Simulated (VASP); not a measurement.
Write an ASE script for VASP 6.6.1 that does the following.

```
Task                   : relaxation of cell and atoms
Functional             : PBEsol
Dispersion             : D3
Potentials or basis    : VASP PAW PBE potentials, release 64 (Hf_pv, Mg)
Cutoff                 : 600 eV
k mesh                 : 9 × 5 × 5
Occupations            : methfessel-paxton, width 0.2 eV
Spin                   : no spin polarisation
Monkhorst-Pack mesh    : yes
Optimiser              : LBFGS
Further INCAR settings : ALGO = Fast; EDIFF = 1.00e-06
```

HfMg3:

```xyz
4
Lattice="3.0257 0.0000 0.0000 0.0000 5.0893 0.0000 0.0000 0.0000 5.7935" Properties=species:S:1:pos:R:3 pbc="T T T"
Hf    1.5129    0.0000    0.9263
Mg    1.5129    2.5447    4.9197
Mg    0.0000    2.5447    1.9284
Mg    0.0000    0.0000    3.8126
```

The cell comes from a database or a generator and needn't be the stable form of this composition.

The input as run:

run.py

```python
from ase.calculators.vasp import Vasp
from ase.filters import UnitCellFilter
from ase.optimize import LBFGS
from ase.spacegroup import crystal

atoms = crystal(
    ['Hf', 'Mg', 'Mg', 'Mg'],
    basis=[[0.5, 0.0, 0.159882], [0.5, 0.5, 0.849183], [0.0, 0.5, 0.33285], [0.0, 0.0, 0.658085]],
    spacegroup=25,
    setting=1,
    cellpar=[3.025734, 5.089323, 5.793508, 90.0, 90.0, 90.0],
    primitive_cell=True,
)
calc = Vasp(
    directory='calc',
    xc='pbesol',
    pp='PBE',
    setups='recommended',
    prec='Accurate',
    encut=600,
    ediff=1e-06,
    ismear=1,
    sigma=0.2,
    lreal=False,
    lasph=True,
    nelm=60,
    algo='Fast',
    isif=2,
    lwave=False,
    lcharg=False,
    ivdw=11,
    kpts=[9, 5, 5],
    gamma=False,
)
atoms.calc = calc
opt = LBFGS(UnitCellFilter(atoms), trajectory='relax.traj')
converged = opt.run(fmax=0.01, steps=40)
print('converged:', converged)

print('energy (eV):', atoms.get_potential_energy())
print('free energy (eV):', atoms.get_potential_energy(force_consistent=True))
print('forces (eV/A):')
print(atoms.get_forces())
print('stress (eV/A^3, Voigt):', atoms.get_stress())
print('Fermi level (eV):', calc.get_fermi_level())
print('cell (A, degrees):', atoms.cell.cellpar())
print('volume (A^3):', atoms.get_volume())
print('scaled positions:')
print(atoms.get_scaled_positions())
```

Potentials or basis: VASP PAW PBE potentials, release 64 (Hf_pv, Mg).

Run with:

```sh
$ python run.py
```

It gave:

```yaml
Relaxed_volume: 21.03 Å³/atom
Relaxed_cell: a = 2.911 Å, b = 4.999 Å, c = 5.781 Å, α = 90.00°, β = 90.00°, γ = 90.00°
Space_group_after_relaxing_to_0.05_Å: Pmm2 (No. 25)
Energy_gained_by_relaxing: 16.7 meV/atom
Ionic_steps: 14
Pressure_after_relaxing: 0.0 GPa
Largest_force_after_relaxing: 0.004 eV/Å
Dispersion_energy_per_atom: -0.212 eV
```

Caveat: the PAW data sets were made with another functional, which shifts forces and pressure a little; pairwise dispersion overbinds metals, which lowers pressure and volume.

Run time: 13 min on 1 thread of Intel(R) Xeon(R) Platinum 8259CL CPU @ 2.50GHz (Skylake/Cascade Lake), with other jobs on the host, peak memory 0.25 GiB.
